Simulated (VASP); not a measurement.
# What goes wrong when SnS2 is relaxed with a bad input

Some relaxations of SnS2 get a fault in the input on purpose. Which of them show, and how? The starting structure is a cell with measured lattice constants from the literature and the atomic positions of a computed structure of the Materials Project. The first relaxation on each setting starts from this cell expanded by 3 % in volume.

Method: Kohn-Sham DFT with plane waves and PAW; PBEsol, in VASP 6.6.1.

### 1. The starting structure

Symmetry: P-3m1, No. 164, trigonal system. Conventional cell: a = 3.646 Å, b = 3.646 Å, c = 5.893 Å, α = 90.00°, β = 90.00°, γ = 120.00°. Nearest to Sn lie 6 S at 2.52 Å. Nearest to S lie 3 Sn at 2.52 Å. Farther neighbours and most contacts between anions are not listed.

Structure file:

```xyz
3
Lattice="3.6456 0.0000 0.0000 -1.8228 3.1572 0.0000 0.0000 0.0000 5.8934" Properties=species:S:1:pos:R:3 pbc="T T T"
Sn    0.0000    0.0000    0.0000
S     1.8228    1.0524    4.5105
S     0.0000    2.1048    1.3829
```

### 2. Reference relaxation

File INCAR:

```
SYSTEM = SnS2
PREC = Accurate
ENCUT = 450
EDIFF = 1E-06
NELM = 100
ISMEAR = 0
SIGMA = 0.03
LREAL = .FALSE.
ALGO = Normal
GGA = PS
NBANDS = 19
LORBIT = 11
LWAVE = .FALSE.
LCHARG = .FALSE.
KPAR = 4
IBRION = 2
NSW = 50
ISIF = 3
EDIFFG = -0.006
```

File POSCAR:

```
SnS2
1.0
    3.6816973044      0.0000000000      0.0000000000
   -1.8408486522      3.1884433946      0.0000000000
    0.0000000000      0.0000000000      5.9517542901
Sn S
1 2
Direct
    0.0000000000      0.0000000000      0.0000000000
    0.6666666667      0.3333333333      0.7653465300
    0.3333333333      0.6666666667      0.2346534700
```

File KPOINTS:

```
Automatic mesh
0
Gamma
8 8 4
0 0 0
```

Potentials, in the order of the species: Sn_d and S (PBE family, release 64).

Command:

```
mpirun -np 4 vasp_std
```

The log of the run:

```text
[banner, memory and clock lines left out]
running    4 mpi-ranks, on    1 nodes
 distrk:  each k-point on    1 cores,    4 groups
 distr:  one band on    1 cores,    1 groups

 POSCAR found type information on POSCAR SnS
 POSCAR found :  2 types and       3 ions
|                                                                             |
|               ----> ADVICE to this user running VASP <----                  |
|                                                                             |
|     You enforced a specific xc type in the INCAR file but a different       |
|     [... a line on the potential file left out ...]
|     I HOPE YOU KNOW WHAT YOU ARE DOING!                                     |
|                                                                             |

 LDA part: xc-table for (Slater+PW92), standard interpolation
 POSCAR, INCAR and KPOINTS ok, starting setup
 FFT: planning ... GRIDC
 FFT: planning ... GRID_SOFT
 FFT: planning ... GRID
 WAVECAR not read
 entering main loop
       N       E                     dE             d eps       ncg     rms          rms(c)
DAV:   1     0.193409486885E+03    0.19341E+03   -0.11683E+04  1372   0.145E+03
DAV:   2     0.702547896404E+01   -0.18638E+03   -0.17953E+03  1457   0.369E+02
DAV:   3    -0.139696776612E+02   -0.20995E+02   -0.20679E+02  1599   0.115E+02
DAV:   4    -0.146963419944E+02   -0.72666E+00   -0.72526E+00  1668   0.228E+01
DAV:   5    -0.147162673522E+02   -0.19925E-01   -0.19924E-01  1903   0.374E+00    0.881E+00
DAV:   6    -0.142606703944E+02    0.45560E+00   -0.85612E-01  2027   0.112E+01    0.609E+00
DAV:   7    -0.142203757966E+02    0.40295E-01   -0.30157E-01  1772   0.406E+00    0.158E+00
DAV:   8    -0.142162611941E+02    0.41146E-02   -0.33816E-02  1882   0.197E+00    0.619E-01
DAV:   9    -0.142163415918E+02   -0.80398E-04   -0.23083E-03  1577   0.380E-01    0.154E-01
DAV:  10    -0.142163444725E+02   -0.28808E-05   -0.27817E-04  1778   0.135E-01    0.693E-02
DAV:  11    -0.142163735576E+02   -0.29085E-04   -0.43554E-05  1486   0.442E-02    0.116E-02
DAV:  12    -0.142163758489E+02   -0.22912E-05   -0.25578E-06  1687   0.116E-02    0.111E-02
DAV:  13    -0.142163772398E+02   -0.13910E-05   -0.22991E-06  1243   0.109E-02    0.281E-03
DAV:  14    -0.142163772429E+02   -0.31214E-08   -0.13183E-07   939   0.269E-03
   1 F= -.14216377E+02 E0= -.14216377E+02  d E =-.142164E+02
[... from here on, the cycles between the ionic steps are left out ...]
   2 F= -.14242850E+02 E0= -.14242850E+02  d E =-.264727E-01
   3 F= -.14254890E+02 E0= -.14254890E+02  d E =-.385129E-01
   4 F= -.14267030E+02 E0= -.14267030E+02  d E =-.121398E-01
   5 F= -.14267806E+02 E0= -.14267806E+02  d E =-.129159E-01
   6 F= -.14267806E+02 E0= -.14267806E+02  d E =-.129156E-01
   7 F= -.14267870E+02 E0= -.14267870E+02  d E =-.640458E-04
   8 F= -.14267899E+02 E0= -.14267899E+02  d E =-.931299E-04
   9 F= -.14267899E+02 E0= -.14267899E+02  d E =-.933655E-04
  10 F= -.14267899E+02 E0= -.14267899E+02  d E =-.932135E-04
  11 F= -.14267925E+02 E0= -.14267925E+02  d E =-.257948E-04
  12 F= -.14267988E+02 E0= -.14267988E+02  d E =-.889139E-04
  13 F= -.14268063E+02 E0= -.14268063E+02  d E =-.164121E-03
  14 F= -.14268088E+02 E0= -.14268088E+02  d E =-.252460E-04
  15 F= -.14268138E+02 E0= -.14268138E+02  d E =-.754077E-04
  16 F= -.14268126E+02 E0= -.14268126E+02  d E =-.632955E-04
  17 F= -.14268152E+02 E0= -.14268152E+02  d E =-.888078E-04
  18 F= -.14268172E+02 E0= -.14268172E+02  d E =-.197956E-04
  19 F= -.14268218E+02 E0= -.14268218E+02  d E =-.659539E-04
  20 F= -.14268266E+02 E0= -.14268266E+02  d E =-.114097E-03
  21 F= -.14268244E+02 E0= -.14268244E+02  d E =-.920811E-04
  22 F= -.14268267E+02 E0= -.14268267E+02  d E =-.230223E-04
  23 F= -.14268271E+02 E0= -.14268271E+02  d E =-.274498E-04
  24 F= -.14268295E+02 E0= -.14268295E+02  d E =-.509672E-04
 curvature:  -0.46 expect dE=-0.184E-04 dE for cont linesearch -0.545E-05
 ZBRENT: bracketing found
 ZBRENT: interpolating
 opt :   0.5657  next Energy=   -14.268272 (dE=-0.281E-04)
 bond charge predicted
       N       E                     dE             d eps       ncg     rms          rms(c)
DAV:   1    -0.142683211918E+02   -0.26684E-04   -0.57741E-04  1703   0.359E-01    0.293E-02
DAV:   2    -0.142683033997E+02    0.17792E-04   -0.44992E-05  1752   0.102E-01    0.136E-02
DAV:   3    -0.142682977752E+02    0.56245E-05   -0.15971E-05  1754   0.597E-02    0.316E-03
DAV:   4    -0.142682973240E+02    0.45113E-06   -0.99183E-07   698   0.932E-03
  25 F= -.14268297E+02 E0= -.14268297E+02  d E =-.534023E-04
 curvature:  -0.05 expect dE=-0.327E-06 dE for cont linesearch -0.434E-07
 trial: gam=-0.01010 g(F)=  0.261E-07 g(S)=  0.639E-05 ort = 0.931E-05 (trialstep = 0.390E+00)
 search vector abs. value=  0.624E-05
 reached required accuracy - stopping structural energy minimisation
```

It took 82 s on 4 MPI ranks of AMD EPYC 9R45, shared host; peak memory 0.79 GiB.

Lines that name or quote the potential files are left out of all logs, and their timing lines are given in words.

Parts of OUTCAR (step 2):

```text
ion  position               nearest neighbor table
   1  0.000  0.000  0.000-   2 2.54   3 2.54   3 2.54   2 2.54   2 2.54   3 2.54
   2  0.667  0.333  0.765-   1 2.54   1 2.54   1 2.54
   3  0.333  0.667  0.235-   1 2.54   1 2.54   1 2.54

  LATTYP: Found a hexagonal cell.
 ALAT       =     3.6816973044
 C/A-ratio  =     1.6165789303

 Subroutine GETGRP returns: Found 12 space group operations
 (whereof 12 operations were pure point group operations)

The static configuration has the point symmetry D_3d.

 Found     35 irreducible k-points:

   k-points           NKPTS =     35   k-points in BZ     NKDIM =     35   number of bands    NBANDS=     19

   dimension x,y,z NGX =    28 NGY =   28 NGZ =   42
   dimension x,y,z NGXF=    56 NGYF=   56 NGZF=   84

   ENCUT  =  450.0 eV  33.07 Ry    5.75 a.u.   6.37  6.37 10.29*2*pi/ulx,y,z

   NELECT =      26.0000    total number of electrons

 k-points in reciprocal lattice and weights: Automatic mesh
   0.00000000  0.00000000  0.00000000       0.004
   0.12500000  0.00000000  0.00000000       0.023
   0.25000000  0.00000000  0.00000000       0.023
   0.37500000  0.00000000  0.00000000       0.023
   0.50000000  0.00000000  0.00000000       0.012
   0.12500000  0.12500000  0.00000000       0.023
   0.25000000  0.12500000  0.00000000       0.047
   0.37500000  0.12500000  0.00000000       0.047
   0.25000000  0.25000000  0.00000000       0.023
[...]
0.25000000  0.25000000  0.50000000       0.023
   0.37500000  0.25000000  0.50000000       0.023

 average (electrostatic) potential at core
       1-101.9221       2 -86.1890       3 -86.1890

 E-fermi :   4.3732

 k-point     1 :       0.0000    0.0000    0.0000
  band No.  band energies     occupation
    ...
      9       3.6451      2.00000
     10       3.6451      2.00000
     11       3.9617      2.00000
     12       3.9617      2.00000
     13       4.1099      2.00000
     14       6.1474      0.00000
     15       7.8313      0.00000
     16       9.6171      0.00000
     17       9.6171      0.00000
     18      12.8809      0.00000
    ...

 k-point     2 :       0.1250    0.0000    0.0000
  band No.  band energies     occupation
    ...
      9       2.3692      2.00000
     10       3.1414      2.00000
     11       3.3001      2.00000
     12       4.1134      2.00000
     13       4.1365      2.00000
     14       6.9250      0.00000
     15       8.5265      0.00000
     16       9.3809      0.00000
     17       9.9443      0.00000
     18      12.5368      0.00000
    ...

 k-point     3 :       0.2500    0.0000    0.0000
  band No.  band energies     occupation
    ...
      9       0.8468      2.00000
     10       2.1247      2.00000
     11       2.4508      2.00000
     12       4.0026      2.00000
     13       4.1196      2.00000
     14       6.7895      0.00000
     15       8.8524      0.00000
     16      10.4173      0.00000
     17      10.4746      0.00000
     18      11.4035      0.00000
    ...

  Total        0.0095417      0.0095417     -0.0146768      0.0000000      0.0000000      0.0000000
  in kB        0.2183851      0.2183851     -0.3359138      0.0000000      0.0000000      0.0000000
  external PRESSURE =       0.0336188 kB  Pullay stress =       0.0000000 kB

  energy-cutoff  :      450.00
  volume of cell :       70.00
      direct lattice vectors                 reciprocal lattice vectors
     3.649086389 -0.000000000  0.000000000     0.274041196  0.158217759  0.000000000
    -1.824543194  3.160201513 -0.000000000     0.000000000  0.316435517  0.000000000
    -0.000000000 -0.000000000  6.070350032    -0.000000000  0.000000000  0.164735146

 POSITION                                       TOTAL-FORCE (eV/Angst)
 -----------------------------------------------------------------------------------
      0.00000      0.00000      0.00000        -0.000000      0.000000      0.000000
      1.82454      1.05340      4.59575         0.000000      0.000000     -0.000520
     -0.00000      2.10680      1.47460        -0.000000     -0.000000      0.000520
 -----------------------------------------------------------------------------------
    total drift:                               -0.000000     -0.000000     -0.000000

  FREE ENERGIE OF THE ION-ELECTRON SYSTEM (eV)
  ---------------------------------------------------
  free  energy   TOTEN  =       -14.2682973240 eV

  energy  without entropy=      -14.2682973240  energy(sigma->0) =      -14.26829732

 reached required accuracy - stopping structural energy minimisation

 total charge
# of ion       s       p       d       tot
------------------------------------------
    1        1.021   1.057  10.149  12.227
    2        1.360   2.314   0.000   3.674
    3        1.360   2.314   0.000   3.674
--------------------------------------------------
tot          3.741   5.685  10.149  19.575

[... 3 further parts left out ...]
```

Logs of long relaxations may skip ionic steps without a mark.

The PAW data sets were made with PBE, which is usual practice but a small mismatch for other functionals. The run keeps the 12 symmetry operations of its start, so it cannot find a distortion of lower symmetry.

The reference relaxation ends at 23.334 Å³ an atom. Pressures at 0.985 and 1.015 times this volume, from two more relaxations that aren't shown, give a bulk modulus of 9.5 GPa.

### 3. Relaxation with an ionic step far too long

A slip made on purpose: an ionic step far too long. Against step 2 the input has IBRION = 1 and POTIM = 2 (also changed: NELM and NSW).

INCAR, as its differences from that of step 2:

```diff
@@ -4,3 +4,3 @@
 EDIFF = 1E-06
-NELM = 100
+NELM = 60
 ISMEAR = 0
@@ -15,5 +15,6 @@
 KPAR = 4
-IBRION = 2
-NSW = 50
+IBRION = 1
+NSW = 30
 ISIF = 3
 EDIFFG = -0.006
+POTIM = 2
```

POSCAR is that of step 2.

KPOINTS is that of step 2.

Command:

```
mpirun -np 4 vasp_std
```

The log of the run:

```text
[banner, memory and clock lines left out]
running    4 mpi-ranks, on    1 nodes
[...]
[... a notice as in an earlier step ...]

 LDA part: xc-table for (Slater+PW92), standard interpolation
 POSCAR, INCAR and KPOINTS ok, starting setup
[...]
entering main loop
       N       E                     dE             d eps       ncg     rms          rms(c)
[... 14 cycles as in an earlier step ...]
   1 F= -.14216377E+02 E0= -.14216377E+02  d E =-.142164E+02
[... from here on, the cycles between the ionic steps are left out ...]
   2 F= -.13364207E+02 E0= -.13364207E+02  d E =0.852170E+00
   3 F= -.14256967E+02 E0= -.14256967E+02  d E =-.892759E+00
   4 F= -.14237305E+02 E0= -.14237305E+02  d E =0.196612E-01
   5 F= -.14265743E+02 E0= -.14265743E+02  d E =-.284375E-01
   6 F= -.14268258E+02 E0= -.14268258E+02  d E =-.251549E-02
   7 F= -.14268270E+02 E0= -.14268270E+02  d E =-.112641E-04
   8 F= -.14268256E+02 E0= -.14268256E+02  d E =0.137261E-04
   9 F= -.14268271E+02 E0= -.14268271E+02  d E =-.149045E-04
 BRION: g(F)=  0.327E-05 g(S)=  0.194E-05 retain N=  2 mean eig= 2.20
 eig:   0.156  4.235
 reached required accuracy - stopping structural energy minimisation
```

Elapsed: 45 s, on 4 MPI ranks; peak memory 0.77 GiB; 2.9 min of CPU time.

OUTCAR, selected parts (step 3):

```text
  Total       -0.0009008     -0.0009008      0.0053376     -0.0000000      0.0000000      0.0000000
  in kB       -0.0206831     -0.0206831      0.1225607     -0.0000000      0.0000000      0.0000000
  external PRESSURE =       0.0270649 kB  Pullay stress =       0.0000000 kB

 POSITION                                       TOTAL-FORCE (eV/Angst)
 -----------------------------------------------------------------------------------
     -0.00000     -0.00000      0.00000         0.000000      0.000000      0.000000
      1.82518      1.05377      4.57278         0.000000     -0.000000     -0.002910
     -0.00000      2.10754      1.47378        -0.000000      0.000000      0.002910
 -----------------------------------------------------------------------------------
    total drift:                                0.000000      0.000000     -0.000000

  FREE ENERGIE OF THE ION-ELECTRON SYSTEM (eV)
  ---------------------------------------------------
  free  energy   TOTEN  =       -14.2682707856 eV

  energy  without entropy=      -14.2682707856  energy(sigma->0) =      -14.26827079

[... 2 parts as in an earlier step ...]

[... 2 further parts left out ...]
[key lines of the parts left out:]
E-fermi :   4.4156
```

With an ionic step far too long the cell ends at 23.259 Å³ an atom, -0.32 % from the reference.

### 4. Relaxation with too few electronic steps

A slip made on purpose: too few electronic steps. Against step 2 the input has NELM = 4 (also changed: NSW).

INCAR, as its differences from that of step 3:

```diff
@@ -4,3 +4,3 @@
 EDIFF = 1E-06
-NELM = 60
+NELM = 4
 ISMEAR = 0
@@ -15,3 +15,3 @@
 KPAR = 4
-IBRION = 1
+IBRION = 2
 NSW = 30
@@ -19,2 +19 @@
 EDIFFG = -0.006
-POTIM = 2
```

POSCAR is that of step 3.

KPOINTS is that of step 3.

Command:

```
mpirun -np 4 vasp_std
```

The log of the run:

```text
[... set-up lines as in an earlier step ...]
 entering main loop
       N       E                     dE             d eps       ncg     rms          rms(c)
[... 4 cycles as in an earlier step ...]
 -----------------------------------------------------------------------------
|                                                                             |
|           W    W    AA    RRRRR   N    N  II  N    N   GGGG   !!!           |
|           W    W   A  A   R    R  NN   N  II  NN   N  G    G  !!!           |
|           W    W  A    A  R    R  N N  N  II  N N  N  G       !!!           |
|           W WW W  AAAAAA  RRRRR   N  N N  II  N  N N  G  GGG   !            |
|           WW  WW  A    A  R   R   N   NN  II  N   NN  G    G                |
|           W    W  A    A  R    R  N    N  II  N    N   GGGG   !!!           |
|                                                                             |
|     The electronic self-consistency was not achieved in the given           |
|     number of steps (NELM). The forces and other quantities evaluated       |
[...]
-----------------------------------------------------------------------------

   1 F= -.14696342E+02 E0= -.14696342E+02  d E =-.146963E+02
[...]
|     The electronic self-consistency was not achieved in the given           |
[... from here on, the cycles between the ionic steps are left out ...]
   2 F= -.12985254E+02 E0= -.12985254E+02  d E =0.171109E+01
[...]
|     The electronic self-consistency was not achieved in the given           |
   3 F= -.14197150E+02 E0= -.14197150E+02  d E =0.499192E+00
   5 F= -.14141449E+02 E0= -.14141449E+02  d E =0.554893E+00
   7 F= -.14162746E+02 E0= -.14162746E+02  d E =0.533596E+00
   9 F= -.14167953E+02 E0= -.14167953E+02  d E =0.528389E+00
  11 F= -.14255980E+02 E0= -.14255980E+02  d E =-.880269E-01
  13 F= -.14265170E+02 E0= -.14265170E+02  d E =-.972307E-02
  15 F= -.14267207E+02 E0= -.14267207E+02  d E =-.117599E-01
  17 F= -.14267285E+02 E0= -.14267285E+02  d E =-.118382E-01
  19 F= -.14267820E+02 E0= -.14267820E+02  d E =-.521653E-03
  21 F= -.14268160E+02 E0= -.14268160E+02  d E =-.861645E-03
  23 F= -.14268170E+02 E0= -.14268170E+02  d E =-.101571E-04
  24 F= -.14268170E+02 E0= -.14268170E+02  d E =-.103785E-04
[...]
reached required accuracy - stopping structural energy minimisation
```

It took 62 s on 4 MPI ranks; peak memory 0.8 GiB.

From OUTCAR (step 4):

```text
  Total       -0.0005957     -0.0005957     -0.0166989      0.0000000      0.0000000      0.0000000
  in kB       -0.0135736     -0.0135736     -0.3804893      0.0000000      0.0000000      0.0000000
  external PRESSURE =      -0.1358788 kB  Pullay stress =       0.0000000 kB

 POSITION                                       TOTAL-FORCE (eV/Angst)
 -----------------------------------------------------------------------------------
      3.64993      0.00000      0.00000        -0.000000     -0.000000      0.000000
      1.82497      1.05365      4.62066         0.000000     -0.000000     -0.004604
     -0.00000      2.10729      1.47408        -0.000000      0.000000      0.004604
 -----------------------------------------------------------------------------------
    total drift:                                0.000000      0.000000     -0.000000

  FREE ENERGIE OF THE ION-ELECTRON SYSTEM (eV)
  ---------------------------------------------------
  free  energy   TOTEN  =       -14.2681699071 eV

  energy  without entropy=      -14.2681699071  energy(sigma->0) =      -14.26816991

[... 2 parts as in an earlier step ...]

[... 2 further parts left out ...]
[key lines of the parts left out:]
E-fermi :   4.3195
```

With too few electronic steps the cell ends at 23.439 Å³ an atom, +0.45 % from the reference.

(Part 1 of 2 ends here.)

[Lines on the potential files, build, host, timing and source positions are cut from VASP's logs without a mark.]

[Logs are printed without paths, hosts, clocks, repeated set-up lines and the standing remarks that a program may print on its own settings, such as how far it seeks lower states.]

[Hosts, paths, dates, database ids (printed as entryN), source tags and the programs' standing remarks are cut or masked in the printed files.]
